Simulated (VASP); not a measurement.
A run of VASP 6.6.1 is set up as follows.

The input POSCAR:

```
LuHCl
1.0
    1.8124050000      1.0463925146      9.1745710000
   -1.8124050000      1.0463925146      9.1745710000
    0.0000000000     -2.0927850293      9.1745710000
Lu H Cl
2 2 2
Direct
    0.1197720000      0.1197720000      0.1197720000
    0.8802280000      0.8802280000      0.8802280000
    0.1961850000      0.1961850000      0.1961850000
    0.8038150000      0.8038150000      0.8038150000
    0.6075023333      0.6075023333      0.6075023333
    0.3924976667      0.3924976667      0.3924976667
```

File INCAR.step1:

```
SYSTEM = LuHCl
ALGO     = Normal         ! electronic algorithm
EDIFF    = 1E-5           ! SCF threshold, eV
ENCUT    = 660            ! plane-wave cutoff, eV
GGA      = PE             ! functional
GGA_COMPAT= .False.      
ISMEAR   = -1             ! smearing method
LASPH    = .True.         ! aspherical terms in the spheres
LCHARG   = .False.        ! write CHGCAR
LREAL    = .False.        ! projectors in reciprocal space
LWAVE    = .True.         ! write WAVECAR
NBANDS   = 42             ! bands
NELM     = 120            ! most SCF steps
PREC     = Accurate       ! precision mode
SIGMA    = 0.1            ! smearing width, eV
```

File INCAR.step2:

```
SYSTEM = LuHCl
ALGO     = Normal         ! electronic algorithm
EDIFF    = 1E-6           ! SCF threshold, eV
ENCUT    = 660            ! plane-wave cutoff, eV
GGA_COMPAT= .False.      
ISIF     = 2              ! what is computed and relaxed
ISMEAR   = -1             ! smearing method
ISTART   = 1            
LASPH    = .True.         ! aspherical terms in the spheres
LCHARG   = .True.         ! write CHGCAR
LELF     = .True.         ! ELF
LMIXTAU  = .True.       
LREAL    = .False.        ! projectors in reciprocal space
LVHAR    = .True.       
LWAVE    = .False.        ! write WAVECAR
METAGGA  = R2SCAN         ! meta-GGA
NBANDS   = 42             ! bands
NELM     = 120            ! most SCF steps
PREC     = Accurate       ! precision mode
SIGMA    = 0.1            ! smearing width, eV
```

The input KPOINTS:

```
k-points
0
Gamma
  5 5 5
  0 0 0
```

Potentials or basis: VASP PAW PBE potentials, release 64 (Lu, H, Cl).

The run is started by

```console
$ cat potpaw_PBE.64/Lu/POTCAR potpaw_PBE.64/H/POTCAR potpaw_PBE.64/Cl/POTCAR > POTCAR
$ cp INCAR.step1 INCAR
$ mpirun -np 1 vasp_std > vasp.out
$ cp INCAR.step2 INCAR
$ mpirun -np 1 vasp_std > vasp.out
```

**Question.** Estimate the largest force.

**Answer.** 0.141 eV/Å.

**Question.** Estimate the pressure.

**Answer.** 1.0 GPa.

Forces on the atoms (eV/Å):
```
Lu   0.000  0.000 -0.141
Lu   0.000  0.000  0.141
H    0.000  0.000  0.005
H    0.000  0.000 -0.005
Cl   0.000  0.000  0.123
Cl   0.000  0.000 -0.123
```

Caveat: the k points lie up to 0.40 Å⁻¹ apart; the PAW data sets were made with another functional, which shifts forces and pressure a little.

Time and hardware: the r2SCAN single point behind this (6 atoms in its input) took 30 min (wall time) on one MPI rank of Intel Xeon 6975P-C (Granite Rapids). The host was shared, so the time is rough.
